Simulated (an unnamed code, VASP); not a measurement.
# Cross-check of VSb2 between VASP and the unnamed code

Wanted: the spread between two codes on one cell, functional and k mesh. The cell is taken from a series of runs on this material, whose earlier steps may have relaxed, scaled, displaced or heated it; both programs get it as it stands.

Program: the unnamed code. Level of theory: plane waves, with VASP 6.6.1 beside it; single point at LDA, DFT+U. Results are calculated unless marked as measured.

### 1. The structure

It takes space group I4/mcm (No. 140, tetragonal). Conventional cell: a = 6.554 Å, b = 6.554 Å, c = 5.637 Å, α = 90.00°, β = 90.00°, γ = 90.00°. Nearest to Sb lie 4 V at 2.85 Å and 1 Sb at 2.88 Å. V has 2 V at 2.82 Å and 8 Sb at 2.85 Å nearest. Farther neighbours are not listed.

### 2. The unnamed code: single point, LDA, DFT+U

The unnamed code runs on its default PAW (the set named soft_2) files.

A single point gives forces, pressure and levels at one fixed geometry, so differences don't come from the geometry; what else differs is listed under the comparison.

Input file input.yaml:

```yaml
crystal:
  lattice:
    - [-3.2769, 3.2769, 2.8183]
    - [3.2769, -3.2769, 2.8183]
    - [3.2769, 3.2769, -2.8183]
  atoms:
    - { symbol: Sb, position: [0.84451368, 0.65548632, 0.5] }
    - { symbol: Sb, position: [0.34451368, 0.84451368, 0.18902735] }
    - { symbol: Sb, position: [0.15548632, 0.34451368, 0.5] }
    - { symbol: Sb, position: [0.65548632, 0.15548632, 0.81097265] }
    - { symbol: V, position: [0.75, 0.75, 0.0], spin: 2.0 }
    - { symbol: V, position: [0.25, 0.25, 0.0], spin: 2.0 }
hamiltonian:
  xc: lda
  pseudopotentials: { kind: paw }
  hubbard: { sites: [{ species: V, l: d, u_eff: 3.25 }] }
magnetization:
  spin_polarized: true
kpoints:
  mp_grid: { grid: [8, 8, 8] }
scf:
  occupations: { method: methfessel_paxton, width: 0.15 }
  n_extra_bands: 9
output:
  forces: true
  stress: true
  eigenvalues: true
```

The run is started by

```bash
$ dft run input.yaml --threads 4 --pin off --max-ram 9216MiB --backend cpu --events-out ev --progress --plain --runs-dir out
```

Numbers of over 12 decimals in the logs are rounded to 6 here.

Log:

```text
Warning: the band count 52 (scf.n_extra_bands) hosts the net moment |M| = 4.0000 μB (N_el = 86) but caps the reachable moment at 2·n_bands − N_el = 18.0000 μB, below the 54 bands that the automatic rule leaves for it — a moment growing past the seed, or the majority channel's smearing tail, pins there with fewer empty majority states than that count leaves; raise or omit scf.n_extra_bands unless the cap is intended
Sb: projections on atomic orbitals take those of the free atom [Kr] 4d10 5s2 5p3, of charge +0.00 (hamiltonian.pseudopotentials.projection_atoms); the dataset's partial waves leave at most 3.6e-6 of an orbital's norm unspanned inside its sphere
V: projections on atomic orbitals take those of the free atom [Ne] 3s2 3p6 3d3 4s2, of charge +0.00 (hamiltonian.pseudopotentials.projection_atoms); the dataset's partial waves leave at most 5.8e-7 of an orbital's norm unspanned inside its sphere
scf.n_extra_bands = 9 over 43 filled bands (N_el = 86.0): the run solves 52 bands
Engine: dft, x86_64-unknown-linux-gnu
Pseudopotentials: kind: paw
Pseudopotential: Sb, paw, valence charge 15, recommended cutoff 420 eV (normal), Sb.paw
Pseudopotential: V, paw, valence charge 13, recommended cutoff 420 eV (normal), V.paw
Functional definition: SPW92
  exchange = slater_x
  correlation = pw_c
Crystal: 6 atoms, lattice volume = 121.052 Å³
Basis set: ecut = 420 eV, 2345 PW (Γ)
Bands: 52, of which v1, the nominal top of the filled ones, is band 43 counted from 1 (42 counted from 0)
Symmetry: 16 space group operations
Space group: I4/mcm (ITA 140), of the structure as read, at distance tolerance 4.9e-5 Å
Magnetic group: BNS 140.541 (UNI 1201), of the structure as read, at distance tolerance 4.9e-5 Å
k-points: 59 of 512
Non-local potential: Sb, projectors of the file, l = 0: 2, l = 1: 2, l = 2: 2, l = 3: 2
Non-local potential: V, projectors of the file, l = 0: 3, l = 1: 2, l = 2: 3, l = 3: 1
PAW form: soft (Blöchl's): semilocal exchange-correlation on the pseudo side does not see the compensation charge
PAW frozen core: Sb, regenerated for the run's functional, and the local potential with it (the file was generated under x = pbe(κ = 0.804, μ = 0.219515), c = pbe(β = 0.066725))
PAW frozen core: V, regenerated for the run's functional, and the local potential with it (the file was generated under x = pbe(κ = 0.804, μ = 0.219515), c = pbe(β = 0.066725))
PAW one-centre angular grid: Sb, 590 points (default); XC on 64 Gauss nodes
PAW one-centre angular grid: V, 590 points (default); XC on 64 Gauss nodes
Initial density: superposition of atomic densities (chi_scale 0.1, normalization cell)
Starting moments: Σ|m| = 4 μB on 2 of 6 sites
Initial wavefunctions: pseudopotential atomic-orbital guess
Functional: x = slater, c = lda
SCF iter   1: F=—  HF=-31058.732453 eV  |F-HF|=—  |Δ(HF+E_count)|=         —  Δρ=5.20e-2 (↑5.20e-2 ↓1.41e-2)  dr2=1.18e1  dr2_m=6.15e-1  M=4.681 μB ∫|m|=5.665 μB  β_m=1.00  ethr=3.10e-3  ⟨swp⟩=7.3  Hψ=22606  notcnv=0
preconditioner: auto → Kerker (q_TF=auto, 2.577 Å⁻¹)  [metal: Δε(μ)=0.002 eV  Ē_g=19.752 eV  σ=0.150 eV  W_gap=0.01  n_scr=34 (ndim 8)  ℏωp=28.2 eV  f_vac=0.000  D(μ)=4.84/eV (n_scr^D=42)]
spin=Collinear: Kerker preconditioning applied to the charge; magnetization (m = ρ↑ − ρ↓) channel mixes plain (no charge-response kernel on spin).
SCF iter   2: F=—  HF=-31058.147030 eV  |F-HF|=—  |Δ(HF+E_count)|=   5.85e-1  Δρ=1.46e-2 (↑1.46e-2 ↓1.08e-2)  dr2=2.49e0  dr2_m=1.63e-2  M=4.566 μB ∫|m|=5.723 μB  β_m=1.00  ethr=3.10e-3  ⟨swp⟩=2.7  Hψ=8685  notcnv=0  defer=280
SCF iter   3: F=—  HF=-31057.946311 eV  |F-HF|=—  |Δ(HF+E_count)|=   2.01e-1  Δρ=9.63e-3 (↑9.63e-3 ↓7.40e-3)  dr2=8.60e-1  dr2_m=8.01e-3  M=4.652 μB ∫|m|=5.834 μB  β_m=1.00  ethr=2.90e-3  ⟨swp⟩=2.0  Hψ=6627  notcnv=0  defer=280
SCF iter   4: F=—  HF=-31057.793350 eV  |F-HF|=—  |Δ(HF+E_count)|=   1.53e-1  Δρ=5.04e-3 (↑5.04e-3 ↓3.34e-3)  dr2=1.04e-1  dr2_m=3.19e-3  M=4.615 μB ∫|m|=5.802 μB  β_m=0.30  ethr=1.00e-3  ⟨swp⟩=2.3  Hψ=8561  notcnv=0  defer=293
SCF iter   5: F=—  HF=-31057.818575 eV  |F-HF|=—  |Δ(HF+E_count)|=         —  Δρ=6.26e-3 (↑6.26e-3 ↓2.27e-3)  dr2=4.23e-2  dr2_m=1.66e-2  M=4.813 μB ∫|m|=6.029 μB  β_m=1.00  ethr=1.20e-4  ⟨swp⟩=2.2  Hψ=7925  notcnv=0  defer=291
Mixer restart at iter 5: flushing history
SCF iter   6: F=—  HF=-31057.837493 eV  |F-HF|=—  |Δ(HF+E_count)|=   1.89e-2  Δρ=2.04e-3 (↑2.04e-3 ↓9.50e-4)  dr2=1.27e-2  dr2_m=8.24e-4  M=4.860 μB ∫|m|=6.089 μB  β_m=1.00  ethr=4.92e-5  ⟨swp⟩=2.0  Hψ=7379  notcnv=0  defer=291
SCF iter   7: F=—  HF=-31057.853325 eV  |F-HF|=—  |Δ(HF+E_count)|=   1.58e-2  Δρ=1.20e-3 (↑1.20e-3 ↓6.81e-4)  dr2=3.83e-3  dr2_m=1.51e-4  M=4.863 μB ∫|m|=6.093 μB  β_m=0.30  ethr=1.48e-5  ⟨swp⟩=2.0  Hψ=11218  notcnv=0  defer=291
Mixer restart at iter 7: flushing history
spin-set hold released at iteration 7 (site moments contracting): the magnetisation degrees of freedom join the quasi-Newton model from the next iteration; the mixer history was flushed
SCF iter   8: F=—  HF=-31057.863768 eV  |F-HF|=—  |Δ(HF+E_count)|=   1.04e-2  Δρ=1.79e-3 (↑1.79e-3 ↓6.72e-4)  dr2=5.70e-3  dr2_m=1.34e-3  M=4.923 μB ∫|m|=6.158 μB  β_m=0.65  ethr=4.46e-6  ⟨swp⟩=1.7  Hψ=6523  notcnv=0  defer=291
[...]
SCF iter  10: F=—  HF=-31057.882370 eV  |F-HF|=—  |Δ(HF+E_count)|=   6.22e-3  Δρ=1.20e-3 (↑1.20e-3 ↓2.38e-4)  dr2=1.90e-3  dr2_m=5.21e-4  M=5.050 μB ∫|m|=6.289 μB  β_m=0.91  ethr=4.46e-6  ⟨swp⟩=2.0  Hψ=9508  notcnv=0  defer=291
SCF iter  11: F=—  HF=-31057.882614 eV  |F-HF|=—  |Δ(HF+E_count)|=   2.44e-4  Δρ=4.17e-4 (↑4.17e-4 ↓7.06e-5)  dr2=3.15e-4  dr2_m=3.76e-5  M=5.043 μB ∫|m|=6.279 μB  β_m=0.96  ethr=2.21e-6  ⟨swp⟩=2.1  Hψ=10291  notcnv=0  defer=291
SCF iter  12: F=—  HF=-31057.882707 eV  |F-HF|=—  |Δ(HF+E_count)|=   9.35e-5  Δρ=1.88e-4 (↑1.88e-4 ↓3.83e-5)  dr2=7.04e-5  dr2_m=7.08e-6  M=5.054 μB ∫|m|=6.289 μB  β_m=0.98  ethr=3.66e-7  ⟨swp⟩=2.0  Hψ=8908  notcnv=0  defer=291
SCF iter  13: F=—  HF=-31057.861200 eV  |F-HF|=—  |Δ(HF+E_count)|=         —  Δρ=7.24e-4 (↑7.24e-4 ↓1.64e-4)  dr2=6.42e-4  dr2_m=1.89e-4  M=5.078 μB ∫|m|=6.308 μB  β_m=0.98  ethr=8.19e-8  ⟨swp⟩=1.7  Hψ=6525  notcnv=0  defer=293
Mixer restart at iter 13: flushing history
iteration 13: the input's own smearing fills from here on; a Gaussian of 0.15 eV has filled iterations ahead of it
SCF iter  14: F=—  HF=-31057.861558 eV  |F-HF|=—  |Δ(HF+E_count)|=   3.57e-4  S|Δr|=    0.00e0  Δρ=8.37e-4 (↑8.37e-4 ↓1.76e-4)  dr2=1.39e-3  dr2_m=1.32e-4  M=5.068 μB ∫|m|=6.295 μB  β_m=0.77  ethr=8.19e-8  ⟨swp⟩=2.9  Hψ=11542  notcnv=0  defer=293
SCF iter  15: F=—  HF=-31057.861427 eV  |F-HF|=—  |Δ(HF+E_count)|=   1.31e-4  S|Δr|=    0.00e0  Δρ=1.61e-4 (↑1.61e-4 ↓4.16e-5)  dr2=1.46e-5  dr2_m=8.90e-6  M=5.080 μB ∫|m|=6.308 μB  β_m=0.88  ethr=8.19e-8  ⟨swp⟩=2.1  Hψ=11073  notcnv=0  defer=293
SCF iter  16: F=—  HF=-31057.861467 eV  |F-HF|=—  |Δ(HF+E_count)|=   4.05e-5  S|Δr|=    0.00e0  Δρ=7.87e-5 (↑7.87e-5 ↓2.60e-5)  dr2=8.71e-6  dr2_m=1.14e-6  M=5.079 μB ∫|m|=6.308 μB  β_m=0.94  ethr=1.70e-8  ⟨swp⟩=2.0  Hψ=10925  notcnv=0  defer=293
SCF iter  17: F=—  HF=-31057.861475 eV  |F-HF|=—  |Δ(HF+E_count)|=   8.33e-6  S|Δr|=    0.00e0  Δρ=2.43e-5 (↑2.43e-5 ↓7.41e-6)  dr2=3.20e-7  dr2_m=1.47e-7  M=5.081 μB ∫|m|=6.309 μB  β_m=0.96  ethr=1.01e-8  ⟨swp⟩=2.0  Hψ=8637  notcnv=0  defer=293
SCF iter  18: F=-31057.861477 eV  HF=-31057.861477 eV  |F-HF|=5.60e-8  |Δ(HF+E_count)|=   1.50e-6  S|Δr|=    0.00e0  Δρ=6.99e-6 (↑6.99e-6 ↓1.43e-6)  dr2=2.36e-8  dr2_m=1.24e-8  M=5.081 μB ∫|m|=6.309 μB  ethr=1.16e-10  ⟨swp⟩=9.0  Hψ=29575  notcnv=0
SCF 1 converged in 18 iterations: F = -31057.861477 eV  dr2 = 2.36e-8
  greatest PAW one-centre occupation: 0.999 electrons in one spin orbital (limit 2), on the V atom at site 5 (counted from 0), in its partial waves of l = 0
this state was not tested for a lower state beside it, because cold or Methfessel-Paxton smearing, or corrected tetrahedra, fill the levels in a way that the test cannot read (fill_not_monotonic; see scf.lower_state_search)
SCF converged after 18 iterations
Magnetization: 5.0810 μB (45.5405 up, 40.4595 down)
Absolute magnetization: 6.3221 μB (∫|ρ↑−ρ↓|, with the PAW one-centre terms)
Spin contamination: 0.5415 ħ² per cell (⟨S²⟩ above its minimum at these occupations)
Per-site moments (μB) at R_I (Å): [(-0.099537, 1.175597), (-0.099537, 1.175597), (-0.099537, 1.175597), (-0.099537, 1.175597), (2.534708, 1.162549), (2.534708, 1.162549)]
Free energy (F): -31057.861477 eV
Harris-Foulkes:  -31057.861477 eV  (|F-HF|=5.60e-8)
Internal energy: -31057.862712 eV  (E = F + TS)
E sigma→0 (E₀):  -31057.861786 eV
Entropy (-TS):   0.001235 eV (0.206 meV/atom)
Fermi energy:    14.255361 eV
--- Per-component energies (eV) ---
  E_band       = -762.362238
  E_kinetic    = 1517.782678
  E_local      = -7373.524444  (includes V_loc(G=0)·N_el)
  E_nonlocal   = 1398.801851
  E_hartree    = 3409.437825
  E_xc         = -814.171009
  E_vxc        = -724.565666  (∫ρ·V_xc dr)
  E_hubbard    = 5.012402  (on-site DFT+U / exact-exchange correction)
  E_vhub       = -3.193065  (the Hubbard potential's part of the band-sum identity)
  E_paw        = -19841.397009  (= ΣΔE_a)
  E_vpaw       = -2396.544493  (= ΣTr[D̂ρ^β])
  E_aug_tail   = 0.000496  (compensation charges beyond the density's cutoff)
  E_ewald      = -9362.733097
  E_core_change = 2.927594  (= ΣΔE_core)
  E_smearing   = 0.001235  (= −TS)
  E_closure    = -0.000000  (closes the sum)
  Σ components = -31057.861477   (vs F -31057.861477, Δ=0.00e0)
--- Forces (eV/Å), atoms counted from 1 ---
  atom   1  Sb     0.05019402    -0.05019402    -0.00000000
  atom   2  Sb    -0.05019402    -0.05019402     0.00000000
  atom   3  Sb    -0.05019402     0.05019402    -0.00000000
  atom   4  Sb     0.05019402     0.05019402     0.00000000
  atom   5  V      0.00000000    -0.00000000     0.00000000
  atom   6  V      0.00000000    -0.00000000     0.00000000
  max |Σ_I F_I| component: 6.94e-18 eV/Å
--- Stress (GPa, compression-positive) ---
        1.952755       0.000000      -0.000000
        0.000000       1.952755      -0.000000
        0.000000       0.000000       7.413039
  P = ⅓ Tr σ = 3.7728 GPa (37.728 kbar)
--- Band table (eV; the first three rows and the last of 118) ---
  k-point 0 ↑: bands = [... 39 lower, 11.4027, 11.9077, 11.9865, 13.3549, 13.5149, 14.0726, 14.0726, 14.2732, ... 5 higher]
  k-point 1 ↑: bands = [... 39 lower, 11.4929, 11.8551, 11.9998, 13.4677, 13.8310, 14.0401, 14.0833, 14.1668, ... 5 higher]
  k-point 2 ↑: bands = [... 39 lower, 11.7273, 12.0949, 12.1421, 13.4702, 13.9561, 14.0326, 14.0709, 14.7421, ... 5 higher]
  k-point 58 ↓: bands = [... 39 lower, 15.1120, 15.1638, 15.1638, 16.0103, 16.7974, 16.8030, 17.1220, 17.1220, ... 5 higher]
Occupation matrices written to <dir>
```

Wall time 18 s (4 threads of AMD EPYC 7B13 (Zen 3), shared host); peak memory 1.1 GiB.

In the SCF lines HF is the Harris–Foulkes energy and dr2 the Hartree energy of the density residual, in eV; the loop may stop once dr2 is under the threshold and the program's other checks hold. Hψ counts applications of the Hamiltonian.

The run ends at a pressure of 3.77 GPa, with forces up to 0.071 eV/Å.

[end of part 1 of 2]

[Lines on the potential files, build, host, timing and source positions are cut from VASP's logs without a mark.]

[Logs are printed without paths, hosts, clocks, repeated set-up lines and the standing remarks that a program may print on its own settings, such as how far it seeks lower states.]

[Hosts, paths, dates, database ids (printed as entryN), source tags and the programs' standing remarks are cut or masked in the printed files.]
